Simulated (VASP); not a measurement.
# BW2 (I4/mcm) in VASP: single point with r2SCAN

Aim: the single point of BW2 with r2SCAN.

Program: VASP 6.6.1. These are calculated values, not measurements. Logs are shortened: lines on timing, memory, paths and dates and some standing lists are left out, and cuts for length are marked.

### Step 1. The cell of the first run

It takes space group I4/mcm (No. 140, tetragonal). Conventional cell: a = 5.560 Å, b = 5.560 Å, c = 4.761 Å, α = 90.00°, β = 90.00°, γ = 90.00°. Within 3.1 Å of B (site symmetry 422) lie 2 B at 2.38 Å and 8 W at 2.38 Å. W (site symmetry m2m) has 4 B at 2.38 Å and 11 W at 2.67 to 3.04 Å within 3.1 Å.

### Step 2. Single point, r2SCAN

File POSCAR:

```
BW2
1.0
   -2.7797545429      2.7797545429      2.3804822401
    2.7797545429     -2.7797545429      2.3804822401
    2.7797545429      2.7797545429     -2.3804822401
B W
2 4
Direct
    0.2500000000      0.2500000000      0.0000000000
    0.7500000000      0.7500000000      0.0000000000
    0.6699374032      0.1699374032      0.8398748064
    0.1699374032      0.3300625968      0.5000000000
    0.3300625968      0.8300625968      0.1601251936
    0.8300625968      0.6699374032      0.5000000000
```

File INCAR.step1:

```
ALGO     = Normal         # electronic algorithm
EDIFF    = 1E-4           # SCF threshold, eV
ENCUT    = 520            # plane-wave cutoff, eV
GGA      = PE             # functional
ISMEAR   = 0              # smearing method
LASPH    = T              # aspherical terms in the spheres
LCHARG   = F              # write CHGCAR
LREAL    = F              # projectors in reciprocal space
LWAVE    = T              # write WAVECAR
NBANDS   = 40             # bands
NELM     = 60             # most SCF steps
PREC     = Accurate       # precision mode
SIGMA    = 0.1            # smearing width, eV
```

File INCAR.step2:

```
ALGO     = Normal         # electronic algorithm
EDIFF    = 1E-6           # SCF threshold, eV
ENCUT    = 520            # plane-wave cutoff, eV
ISIF     = 2              # what is computed and relaxed
ISMEAR   = 0              # smearing method
ISTART   = 1            
LASPH    = T              # aspherical terms in the spheres
LCHARG   = F              # write CHGCAR
LMIXTAU  = T            
LREAL    = F              # projectors in reciprocal space
LWAVE    = F              # write WAVECAR
METAGGA  = R2SCAN         # meta-GGA
NBANDS   = 40             # bands
NELM     = 60             # most SCF steps
PREC     = Accurate       # precision mode
SIGMA    = 0.1            # smearing width, eV
```

File KPOINTS:

```
k-points
0
Gamma
  10 10 10
```

Potentials or basis: VASP PAW PBE potentials, release 64 (B, W_sv).

The run is started by

```sh
$ cat potpaw_PBE.64/B/POTCAR potpaw_PBE.64/W_sv/POTCAR > POTCAR
$ cp INCAR.step1 INCAR
$ mpirun -np 1 vasp_std > vasp.out
$ cp INCAR.step2 INCAR
$ mpirun -np 1 vasp_std > vasp.out
```

OUTCAR:

```text
EDIFF = 1E-6
   ENCUT = 520
   ISIF = 2
   ISMEAR = 0
   ISTART = 1
   LASPH = T
   LREAL = F
   METAGGA = R2SCAN
   NELM = 60
   PREC = Accurate

 ion  position               nearest neighbor table
   1  0.250  0.250  0.000-   5 2.38   3 2.38   4 2.38   4 2.38   6 2.38   6 2.38   5 2.38   3 2.38

   2  0.750  0.750  0.000-   5 2.38   3 2.38   6 2.38   6 2.38   4 2.38   4 2.38   3 2.38   5 2.38

   3  0.670  0.170  0.840-   1 2.38   2 2.38   1 2.38   2 2.38   5 2.67   5 2.69   5 2.69   6 2.92
                             4 2.92   4 2.92   6 2.92   6 3.04   4 3.04   4 3.04   6 3.04
   4  0.170  0.330  0.500-   2 2.38   1 2.38   1 2.38   2 2.38   6 2.67   6 2.69   6 2.69   3 2.92
                             5 2.92   5 2.92   3 2.92   3 3.04   5 3.04   3 3.04   5 3.04
   5  0.330  0.830  0.160-   1 2.38   2 2.38   1 2.38   2 2.38   3 2.67   3 2.69   3 2.69   6 2.92
                             4 2.92   6 2.92   4 2.92   4 3.04   6 3.04   6 3.04   4 3.04
   6  0.830  0.670  0.500-   1 2.38   2 2.38   2 2.38   1 2.38   4 2.67   4 2.69   4 2.69   5 2.92
                             3 2.92   3 2.92   5 2.92   5 3.04   3 3.04   3 3.04   5 3.04

  LATTYP: Found a body centered tetragonal cell.
 ALAT       =     5.5595090858
 C/A-ratio  =     0.8563641873

  Lattice vectors:

 A1 = (  -2.7797545429,   2.7797545429,   2.3804822401)
 A2 = (   2.7797545429,  -2.7797545429,   2.3804822401)
 A3 = (   2.7797545429,   2.7797545429,  -2.3804822401)

Analysis of symmetry for initial positions (statically):
=====================================================================
 Subroutine PRICEL returns:
 Original cell was already a primitive cell.

 Routine SETGRP: Setting up the symmetry group for a
 body centered tetragonal supercell.

 Subroutine GETGRP returns: Found 16 space group operations
 (whereof  8 operations were pure point group operations)
 out of a pool of 16 trial point group operations.

The static configuration has the point symmetry C_4h.
 The point group associated with its full space group is D_4h.

Analysis of symmetry for dynamics (positions and initial velocities):
=====================================================================
 Subroutine PRICEL returns:
 Original cell was already a primitive cell.

 Routine SETGRP: Setting up the symmetry group for a
 body centered tetragonal supercell.

 Subroutine GETGRP returns: Found 16 space group operations
 (whereof  8 operations were pure point group operations)
 out of a pool of 16 trial point group operations.

The dynamic configuration has the point symmetry C_4h.
 The point group associated with its full space group is D_4h.

 Subroutine INISYM returns: Found 16 space group operations
 (whereof  8 operations are pure point group operations),
 and found     1 'primitive' translations

----------------------------------------------------------------------------------------

                                     Primitive cell

  volume of cell :      73.5763

  direct lattice vectors                    reciprocal lattice vectors
    -2.779754543  2.779754543  2.380482240     0.000000000  0.179871997  0.210041475
     2.779754543 -2.779754543  2.380482240     0.179871997  0.000000000  0.210041475
     2.779754543  2.779754543 -2.380482240     0.179871997  0.179871997  0.000000000

  length of vectors
     4.595733492  4.595733492  4.595733492     0.276534548  0.276534548  0.254377417

  position of ions in fractional coordinates (direct lattice)
     0.250000000  0.250000000  0.000000000
     0.750000000  0.750000000  0.000000000
     0.669937403  0.169937403  0.839874806
     0.169937403  0.330062597  0.500000000
     0.330062597  0.830062597  0.160125194
     0.830062597  0.669937403  0.500000000

  ion indices of the primitive-cell ions
   primitive index   ion index
                 1           1
                 2           2
                 3           3
                 4           4
                 5           5
                 6           6

----------------------------------------------------------------------------------------

 KPOINTS: k-points

Automatic generation of k-mesh.
 Grid dimensions read from file:
 generate k-points for:   10   10   10

 Generating k-lattice:

  Cartesian coordinates                     Fractional coordinates (reciprocal lattice)
     0.000000000  0.017987200  0.021004147     0.100000000  0.000000000 -0.000000000
     0.017987200  0.000000000  0.021004147     0.000000000  0.100000000 -0.000000000
     0.017987200  0.017987200  0.000000000     0.000000000  0.000000000  0.100000000

  Length of vectors
     0.027653455  0.027653455  0.025437742

  Shift w.r.t. Gamma in fractional coordinates (k-lattice)
     0.000000000  0.000000000  0.000000000

 Subroutine IBZKPT returns following result:
 ===========================================

 Found    102 irreducible k-points:

 Following reciprocal coordinates:
            Coordinates               Weight
  0.000000  0.000000  0.000000      1.000000
  0.100000 -0.000000  0.000000      8.000000
  0.200000 -0.000000  0.000000      8.000000
  0.300000  0.000000  0.000000      8.000000
  0.400000  0.000000  0.000000      8.000000
  0.500000  0.000000 -0.000000      4.000000
[... 16 lines left out ...]
  0.300000  0.300000  0.000000      8.000000
  0.400000  0.300000 -0.000000     16.000000
 [... further k-points ...]
   k-points           NKPTS =    102   k-points in BZ     NKDIM =    102   number of bands    NBANDS=     40
   number of dos      NEDOS =    301   number of ions     NIONS =      6
   total plane-waves  NPLWV =  46656
   dimension x,y,z NGX =    36 NGY =   36 NGZ =   36
   dimension x,y,z NGXF=    72 NGYF=   72 NGZF=   72
   ions per type =               2   4
   NGX,Y,Z   is equivalent  to a cutoff of  13.02, 13.02, 13.02 a.u.
   NGXF,Y,Z  is equivalent  to a cutoff of  26.05, 26.05, 26.05 a.u.
 SYSTEM =  unknown system
   PREC   = accura    normal or accurate (medium, high low for compatibility)
   ISTART =      1    job   : 0-new  1-cont  2-samecut
   ICHARG =      0    charge: 1-file 2-atom 10-const
   ISPIN  =      1    spin polarized calculation?
   LNONCOLLINEAR =      F non collinear calculations
   LSORBIT =      F    spin-orbit coupling
   LASPH  =      T    aspherical Exc in radial PAW
   ENCUT  =  520.0 eV  38.22 Ry    6.18 a.u.   8.55  8.55  8.55*2*pi/ulx,y,z
   NELM   =     60;   NELMIN=  2; NELMDL=  0     # of ELM steps
   EDIFF  = 0.1E-05   stopping-criterion for ELM
   LREAL  =      F    real-space projection
   EDIFFG = 0.1E-04   stopping-criterion for IOM
   NSW    =      0    number of steps for IOM
   IBRION =     -1    ionic relax: 0-MD 1-quasi-New 2-CG
   NFREE  =      0    steps in history (QN), initial steepest desc. (CG)
   ISIF   =      2    stress and relaxation
   ISYM   =      2    0-nonsym 1-usesym 2-fastsym
   POTIM  = 0.5000    time-step for ionic-motion
   TEBEG  =    0.0;   TEEND  =   0.0 temperature during run
   PSTRESS=    0.0 pullay stress
   NELECT =      62.0000    total number of electrons
   NUPDOWN=      -1.0000    fix difference up-down
   EMIN   =  10.00;   EMAX   =-10.00  energy-range for DOS
   EFERMI =   0.00;   METHOD = LEGACY
   ISMEAR =     0;   SIGMA  =   0.10  broadening in eV -4-tet -1-fermi 0-gaus
   EFERMI_NEDOS =   21; number of points for ismear=-14 and -15
   IALGO  =     38    algorithm
   IMIX   =      4    mixing-type and parameters
     AMIX     =   0.40;   BMIX     =  1.00
     AMIX_MAG =   1.60;   BMIX_MAG =  1.00
  volume/ion in A,a.u.               =      12.26        82.75
  Fermi-wavevector in a.u.,A,eV,Ry     =   1.546297  2.922077 32.531979  2.391033
  Thomas-Fermi vector in A             =   2.651553
   LORBIT       =      0    0 simple, 1 ext, 2 COOP (PROOUT), +10 PAW based schemes
   METAGGA = R2SCAN    functional components
   LHFCALC =     F    Hartree Fock is set to
   AEXX    =    0.0000 exact exchange contribution
   IVDW    =     0    specifies the selected vdW correction
   LEPSILON=     F    determine dielectric tensor
   LRPA    =     F    only Hartree local field effects (RPA)
 non-spin polarized calculation
 Gauss-broadening in eV      SIGMA  =   0.10
  energy-cutoff  :      520.00
  volume of cell :       73.58
 maximum number of plane-waves:      2005
 NGX is ok and might be reduce to    36
   NGX = 17   NGY = 17   NGZ = 17

 number of electron      62.0000001 magnetization

 Free energy of the ion-electron system (eV)
  ---------------------------------------------------
  ext. energy  EPLUGINS =         0.00000000
  ---------------------------------------------------
  free energy    TOTEN  =      -221.64356189 eV

  energy without entropy =     -221.62672329  energy(sigma->0) =     -221.63514259

 E-fermi :  11.4250     XC(G=0): -14.9610

 val. band max:       11.4213650028   @ k =  -0.4000   0.4000   0.0000
 cond. band min:      11.4273730634   @ k =  -0.3000   0.3000   0.3000
 fundamental gap:      0.0060080607
 Fermi energy:        11.4250158403

 k-point     1 :       0.0000    0.0000    0.0000
  band No.  band energies     occupation
      1     -64.7383      2.00000
      2     -64.6419      2.00000
      3     -64.5623      2.00000
      4     -64.5623      2.00000
      5     -28.6752      2.00000
      6     -28.6414      2.00000
[... 32 lines left out ...]
     39      17.3776      0.00000
     40      17.6004      0.00000

 k-point     2 :       0.1000   -0.0000    0.0000
  band No.  band energies     occupation
      1     -64.7337      2.00000
      2     -64.6410      2.00000
      3     -64.5656      2.00000
      4     -64.5646      2.00000
      5     -28.6994      2.00000
      6     -28.6657      2.00000
[... 32 lines left out ...]
     39      16.9212      0.00000
     40      17.3680      0.00000

 k-point     3 :       0.2000   -0.0000    0.0000
  band No.  band energies     occupation
      1     -64.7206      2.00000
      2     -64.6387      2.00000
      3     -64.5749      2.00000
      4     -64.5711      2.00000
      5     -28.7445      2.00000
      6     -28.7132      2.00000
[... 32 lines left out ...]
     39      16.3455      0.00000
     40      16.9684      0.00000

 k-point     4 :       0.3000    0.0000    0.0000
  band No.  band energies     occupation
      1     -64.7008      2.00000
      2     -64.6359      2.00000
      3     -64.5886      2.00000
      4     -64.5804      2.00000
      5     -28.7822      2.00000
      6     -28.7591      2.00000
[... 32 lines left out ...]
     39      15.9812      0.00000
     40      16.4475      0.00000
[... 772 lines left out ...]
     39      16.7163      0.00000
     40      16.7475      0.00000

 k-point    23 :       0.3000    0.3000    0.0000
  band No.  band energies     occupation
      1     -64.6556      2.00000
      2     -64.6411      2.00000
      3     -64.6171      2.00000
      4     -64.5922      2.00000
      5     -28.8284      2.00000
      6     -28.6200      2.00000
[... 32 lines left out ...]
     39      15.5898      0.00000
     40      15.9979      0.00000

 k-point    24 :       0.4000    0.3000   -0.0000
  band No.  band energies     occupation
      1     -64.6702      2.00000
      2     -64.6329      2.00000
      3     -64.6209      2.00000
      4     -64.5819      2.00000
      5     -28.7993      2.00000
      6     -28.6727      2.00000
[... 32 lines left out ...]
     39      15.4864      0.00000
     40      16.0218      0.00000

 [... further k-points ...]
[... 5 lines left out ...]
  --------------------------------------------------------------------------------------
  -------------------------------------------------------------------------------------
  Total        0.4787239      0.4787239      0.5037810      0.0000000     -0.0000000      0.0000000
  in kB       10.4245637     10.4245637     10.9702001      0.0000000     -0.0000000      0.0000000
  external PRESSURE =      10.6064425 kB  Pullay stress =       0.0000000 kB

 VOLUME and BASIS-vectors are now :
 -----------------------------------------------------------------------------
  energy-cutoff  :      520.00
  volume of cell :       73.58
      direct lattice vectors                 reciprocal lattice vectors
    -2.779754543  2.779754543  2.380482240     0.000000000  0.179871997  0.210041475
     2.779754543 -2.779754543  2.380482240     0.179871997  0.000000000  0.210041475
     2.779754543  2.779754543 -2.380482240     0.179871997  0.179871997  0.000000000

 POSITION                                       TOTAL-FORCE (eV/Angst)
 -----------------------------------------------------------------------------------
      0.00000      0.00000      1.19024         0.000000     -0.000000     -0.000000
      0.00000      0.00000      3.57072         0.000000     -0.000000     -0.000000
      0.94477      3.72452      0.00000         0.002016      0.002016     -0.000000
      1.83499      0.94477      0.00000        -0.002016      0.002016      0.000000
      1.83499     -0.94477      2.38048        -0.002016     -0.002016      0.000000
      0.94477      1.83499      2.38048         0.002016     -0.002016      0.000000
 -----------------------------------------------------------------------------------
    total drift:                                0.000000      0.000000     -0.000000

  FREE ENERGIE OF THE ION-ELECTRON SYSTEM (eV)
  ---------------------------------------------------
  free  energy   TOTEN  =      -221.6435618925 eV

  energy  without entropy=     -221.6267232864  energy(sigma->0) =     -221.63514259
```

It took 6.2 min on 1 thread of Intel Xeon 6975P-C (Granite Rapids), shared host; peak memory 0.37 GiB.

Results:

| Item | Value |
| --- | --- |
| Free energy | -221.6436 eV |
| Pressure | 1.1 GPa |
| Band gap on the k mesh | zero (bands 31 and 32 overlap by 0.95 eV) |

Forces in eV/Å, atoms in the order of the input:
```
B    0.000  0.000  0.000
B    0.000  0.000  0.000
W    0.002  0.002  0.000
W   -0.002  0.002  0.000
W   -0.002 -0.002  0.000
W    0.002 -0.002  0.000
```

Levels at points of the mesh, in eV from the Fermi level:
| k point | band 27 | band 28 | band 29 | band 30 | band 31 | band 32 | band 33 | band 34 | band 35 | band 36 |
| --- | --- | --- | --- | --- | --- | --- | --- | --- | --- | --- |
| (0.00, 0.00, 0.00) | -3.52 | -2.99 | -1.66 | -1.16 | -0.02 | 0.91 | 0.91 | 1.53 | 2.50 | 2.50 |
| (0.50, 0.00, 0.00) | -3.07 | -3.07 | -1.94 | -1.94 | 0.33 | 0.33 | 2.07 | 2.07 | 2.67 | 2.67 |
| (0.50, 0.50, 0.00) | -3.11 | -2.44 | -1.25 | -0.61 | -0.52 | 0.33 | 0.38 | 0.69 | 3.01 | 4.04 |
| (0.50, 0.50, 0.50) | -2.08 | -2.04 | -2.04 | -2.01 | -1.11 | 0.04 | 0.04 | 0.36 | 1.55 | 2.64 |

Caveat: the PAW data sets were made with another functional, which shifts forces and pressure a little; spin-orbit coupling is left out, which moves the levels of the heavy elements.
